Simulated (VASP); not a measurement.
# RbMg3 (I4/mmm) in VASP: further runs, part 2 of 2

VASP 6.6.1. Earlier steps stand in the parts before.

## (3) Single point, PBE (Li replaced by Rb, lengths x 1.100, strained)

File INCAR:

```
ALGO     = Normal         # electronic algorithm
EDIFF    = 1E-7           # SCF threshold, eV
ENCUT    = 520            # plane-wave cutoff, eV
GGA      = PE             # functional
ISIF     = 2              # what is computed and relaxed
ISMEAR   = 0              # smearing method
LASPH    = T              # aspherical terms in the spheres
LCHARG   = T              # write CHGCAR
LELF     = T              # ELF
LREAL    = F              # projectors in reciprocal space
LVHAR    = T            
LWAVE    = F              # write WAVECAR
NBANDS   = 16             # bands
NELM     = 100            # most SCF steps
PREC     = Accurate       # precision mode
SIGMA    = 0.1            # smearing width, eV
```

File KPOINTS:

```
k-points
0
Gamma
  12 12 12
```

File POSCAR:

```
RbMg3
1.0
   -2.4017702347      2.4017702347      4.4821941235
    2.4017702347     -2.4017702347      4.4821941235
    2.4017702347      2.4017702347     -4.4821941235
Rb Mg
1 3
Direct
    0.0000000000      0.0000000000      0.0000000000
    0.5000000000      0.5000000000      0.0000000000
    0.2500000000      0.7500000000      0.5000000000
    0.7500000000      0.2500000000      0.5000000000
```

Potentials or basis: VASP PAW PBE potentials, release 64 (Rb_sv, Mg).

Run with:

```console
$ cat potpaw_PBE.64/Rb_sv/POTCAR potpaw_PBE.64/Mg/POTCAR > POTCAR
$ mpirun -np 1 vasp_std > vasp.out
```

OUTCAR:

```text
EDIFF = 1E-7
   ENCUT = 520
   GGA = PE
   ISIF = 2
   ISMEAR = 0
   LASPH = T
   LREAL = F
   NELM = 100
   PREC = Accurate

 ion  position               nearest neighbor table
   1  0.000  0.000  0.000-   4 3.28   3 3.28   3 3.28   4 3.28   3 3.28   4 3.28   4 3.28   3 3.28
                             2 3.40   2 3.40   2 3.40   2 3.40   2 4.48   2 4.48
   2  0.500  0.500  0.000-   3 3.28   4 3.28   3 3.28   4 3.28   3 3.28   4 3.28   3 3.28   4 3.28
                             1 3.40   1 3.40   1 3.40   1 3.40   1 4.48   1 4.48
   3  0.250  0.750  0.500-   1 3.28   2 3.28   1 3.28   2 3.28   1 3.28   2 3.28   1 3.28   2 3.28
                             4 3.40   4 3.40   4 3.40   4 3.40
   4  0.750  0.250  0.500-   2 3.28   1 3.28   1 3.28   2 3.28   1 3.28   2 3.28   2 3.28   1 3.28
                             3 3.40   3 3.40   3 3.40   3 3.40

  LATTYP: Found a body centered tetragonal cell.
 ALAT       =     4.8035404694
 C/A-ratio  =     1.8662043766

  Lattice vectors:

 A1 = (  -2.4017702347,   2.4017702347,   4.4821941235)
 A2 = (   2.4017702347,  -2.4017702347,   4.4821941235)
 A3 = (   2.4017702347,   2.4017702347,  -4.4821941235)

Analysis of symmetry for initial positions (statically):
=====================================================================
 Subroutine PRICEL returns:
 Original cell was already a primitive cell.

 Routine SETGRP: Setting up the symmetry group for a
 body centered tetragonal supercell.

 Subroutine GETGRP returns: Found 16 space group operations
 (whereof 16 operations were pure point group operations)
 out of a pool of 16 trial point group operations.

The static configuration has the point symmetry D_4h.

Analysis of symmetry for dynamics (positions and initial velocities):
=====================================================================
 Subroutine PRICEL returns:
 Original cell was already a primitive cell.

 Routine SETGRP: Setting up the symmetry group for a
 body centered tetragonal supercell.

 Subroutine GETGRP returns: Found 16 space group operations
 (whereof 16 operations were pure point group operations)
 out of a pool of 16 trial point group operations.

The dynamic configuration has the point symmetry D_4h.

 Subroutine INISYM returns: Found 16 space group operations
 (whereof 16 operations are pure point group operations),
 and found     1 'primitive' translations

----------------------------------------------------------------------------------------

                                     Primitive cell

  volume of cell :     103.4222

  direct lattice vectors                    reciprocal lattice vectors
    -2.401770235  2.401770235  4.482194124     0.000000000  0.208179780  0.111552509
     2.401770235 -2.401770235  4.482194124     0.208179780  0.000000000  0.111552509
     2.401770235  2.401770235 -4.482194124     0.208179780  0.208179780  0.000000000

  length of vectors
     5.623794509  5.623794509  5.623794509     0.236183791  0.236183791  0.294410669

  position of ions in fractional coordinates (direct lattice)
     0.000000000  0.000000000  0.000000000
     0.500000000  0.500000000  0.000000000
     0.250000000  0.750000000  0.500000000
     0.750000000  0.250000000  0.500000000

[... 35 lines left out ...]
  0.000000  0.000000  0.000000      1.000000
  0.083333 -0.000000  0.000000      8.000000
  0.166667 -0.000000  0.000000      8.000000
  0.250000 -0.000000  0.000000      8.000000
  0.333333 -0.000000  0.000000      8.000000
  0.416667 -0.000000  0.000000      8.000000
[... 16 lines left out ...]
  0.500000  0.166667  0.000000     16.000000
 -0.416667  0.166667 -0.000000     16.000000
 [... further k-points ...]
   k-points           NKPTS =    163   k-points in BZ     NKDIM =    163   number of bands    NBANDS=     16
   number of dos      NEDOS =    301   number of ions     NIONS =      4
   total plane-waves  NPLWV =  74088
   dimension x,y,z NGX =    42 NGY =   42 NGZ =   42
   dimension x,y,z NGXF=    84 NGYF=   84 NGZF=   84
   ions per type =               1   3
   NGX,Y,Z   is equivalent  to a cutoff of  12.42, 12.42, 12.42 a.u.
   NGXF,Y,Z  is equivalent  to a cutoff of  24.83, 24.83, 24.83 a.u.
 SYSTEM =  unknown system
   PREC   = accura    normal or accurate (medium, high low for compatibility)
   ISTART =      0    job   : 0-new  1-cont  2-samecut
   ICHARG =      2    charge: 1-file 2-atom 10-const
   ISPIN  =      1    spin polarized calculation?
   LNONCOLLINEAR =      F non collinear calculations
   LSORBIT =      F    spin-orbit coupling
   LASPH  =      T    aspherical Exc in radial PAW
   ENCUT  =  520.0 eV  38.22 Ry    6.18 a.u.  10.46 10.46 10.46*2*pi/ulx,y,z
   NELM   =    100;   NELMIN=  2; NELMDL= -5     # of ELM steps
   EDIFF  = 0.1E-06   stopping-criterion for ELM
   LREAL  =      F    real-space projection
   EDIFFG = 0.1E-05   stopping-criterion for IOM
   NSW    =      0    number of steps for IOM
   IBRION =     -1    ionic relax: 0-MD 1-quasi-New 2-CG
   NFREE  =      0    steps in history (QN), initial steepest desc. (CG)
   ISIF   =      2    stress and relaxation
   ISYM   =      2    0-nonsym 1-usesym 2-fastsym
   POTIM  = 0.5000    time-step for ionic-motion
   TEBEG  =    0.0;   TEEND  =   0.0 temperature during run
   PSTRESS=    0.0 pullay stress
   NELECT =      15.0000    total number of electrons
   NUPDOWN=      -1.0000    fix difference up-down
   EMIN   =  10.00;   EMAX   =-10.00  energy-range for DOS
   EFERMI =   0.00;   METHOD = LEGACY
   ISMEAR =     0;   SIGMA  =   0.10  broadening in eV -4-tet -1-fermi 0-gaus
   EFERMI_NEDOS =   21; number of points for ismear=-14 and -15
   IALGO  =     38    algorithm
   IMIX   =      4    mixing-type and parameters
     AMIX     =   0.40;   BMIX     =  1.00
     AMIX_MAG =   1.60;   BMIX_MAG =  1.00
  volume/ion in A,a.u.               =      25.86       174.48
  Fermi-wavevector in a.u.,A,eV,Ry     =   0.860137  1.625422 10.066064  0.739835
  Thomas-Fermi vector in A             =   1.977596
   LORBIT       =      0    0 simple, 1 ext, 2 COOP (PROOUT), +10 PAW based schemes
   GGA     = PE    functional components
   LHFCALC =     F    Hartree Fock is set to
   AEXX    =    0.0000 exact exchange contribution
   IVDW    =     0    specifies the selected vdW correction
   LEPSILON=     F    determine dielectric tensor
   LRPA    =     F    only Hartree local field effects (RPA)
 non-spin polarized calculation
 Gauss-broadening in eV      SIGMA  =   0.10
  energy-cutoff  :      520.00
  volume of cell :      103.42
 maximum number of plane-waves:      2828
 NGX is ok and might be reduce to    42
   NGX = 21   NGY = 21   NGZ = 21

 number of electron      15.0000000 magnetization

 Free energy of the ion-electron system (eV)
  ---------------------------------------------------
  ext. energy  EPLUGINS =         0.00000000
  ---------------------------------------------------
  free energy    TOTEN  =        -3.71025894 eV

  energy without entropy =       -3.70234799  energy(sigma->0) =       -3.70630346

 E-fermi :   2.6243     XC(G=0):  -8.5075

 val. band max:        2.6242487723   @ k =  -0.4167   0.4167   0.3333
 cond. band min:       2.6281316005   @ k =  -0.0833  -0.1667   0.0833
 fundamental gap:      0.0038828283
 Fermi energy:         2.6242501721

 k-point     1 :       0.0000    0.0000    0.0000
  band No.  band energies     occupation
      1     -24.9847      2.00000
      2      -9.3239      2.00000
      3      -9.2253      2.00000
      4      -9.2253      2.00000
      5      -3.1827      2.00000
      6       3.1084      0.00000
[... 433 lines left out ...]
      3      -9.3358      2.00000
      4      -9.2593      2.00000
      5      -1.5416      2.00000
      6       0.1438      2.00000
[... 8 lines left out ...]
     15       8.0276      0.00000
     16       9.1152      0.00000

 [... further k-points ...]

------------------------ aborting loop because EDIFF is reached ----------------------------------------

  FORCE on cell =-STRESS in cart. coord.  units (eV):
  Direction    XX          YY          ZZ          XY          YZ          ZX
  --------------------------------------------------------------------------------------
  -------------------------------------------------------------------------------------
  Total        4.5303509      4.5303509      2.8338426      0.0000000     -0.0000000      0.0000000
  in kB       70.1825035     70.1825035     43.9008313      0.0000000     -0.0000000      0.0000000
  external PRESSURE =      61.4219461 kB  Pullay stress =       0.0000000 kB

 VOLUME and BASIS-vectors are now :
 -----------------------------------------------------------------------------
  energy-cutoff  :      520.00
  volume of cell :      103.42
      direct lattice vectors                 reciprocal lattice vectors
    -2.401770235  2.401770235  4.482194124     0.000000000  0.208179780  0.111552509
     2.401770235 -2.401770235  4.482194124     0.208179780  0.000000000  0.111552509
     2.401770235  2.401770235 -4.482194124     0.208179780  0.208179780  0.000000000

 POSITION                                       TOTAL-FORCE (eV/Angst)
 -----------------------------------------------------------------------------------
      0.00000      0.00000      0.00000        -0.000000     -0.000000     -0.000000
      0.00000      0.00000      4.48219        -0.000000     -0.000000     -0.000000
      2.40177      0.00000      2.24110         0.000000      0.000000      0.000000
      0.00000      2.40177      2.24110        -0.000000     -0.000000      0.000000
 -----------------------------------------------------------------------------------
    total drift:                               -0.000000     -0.000000      0.000000

  FREE ENERGIE OF THE ION-ELECTRON SYSTEM (eV)
  ---------------------------------------------------
  free  energy   TOTEN  =        -3.7102589373 eV

  energy  without entropy=       -3.7023479903  energy(sigma->0) =       -3.70630346
```

It took 2.5 min on 1 thread of AMD EPYC 9R45 (Zen 5), shared host; peak memory 0.42 GiB.

What came out:

| Item | Value |
| --- | --- |
| Free energy | -3.7103 eV |
| Pressure | 6.1 GPa |
| Band gap on the k mesh | zero (an odd number of electrons rules out a gap without spin polarisation) |

Stress tensor (GPa, compression positive):
```
7.02 0.00 0.00
0.00 7.02 0.00
0.00 0.00 4.39
```

Levels at points of the mesh, in eV from the Fermi level:
```
           k point  band 3  band 4  band 5  band 6  band 7  band 8  band 9  band 10  band 11  band 12
(0.00, 0.00, 0.00)  -11.85  -11.85   -5.81    0.48    0.48    0.59    0.68     0.69     2.27     2.80
(0.50, 0.00, 0.00)  -11.96  -11.84   -3.60   -3.48   -0.72    0.45    0.66     2.69     2.80     3.00
(0.50, 0.50, 0.00)  -11.98  -11.96   -3.10   -2.08   -1.94   -0.89    0.20     0.89     2.16     4.83
(0.50, 0.50, 0.50)  -11.87  -11.87   -3.76   -3.69   -0.57    0.61    0.61     1.99     4.19     4.19
```

Caveat: the cell differs from its parent crystal (Li replaced by Rb, lengths x 1.100, strained); the cell stands under pressure.

The gap in the log of VASP goes by the Fermi energy; the results here count the filled bands.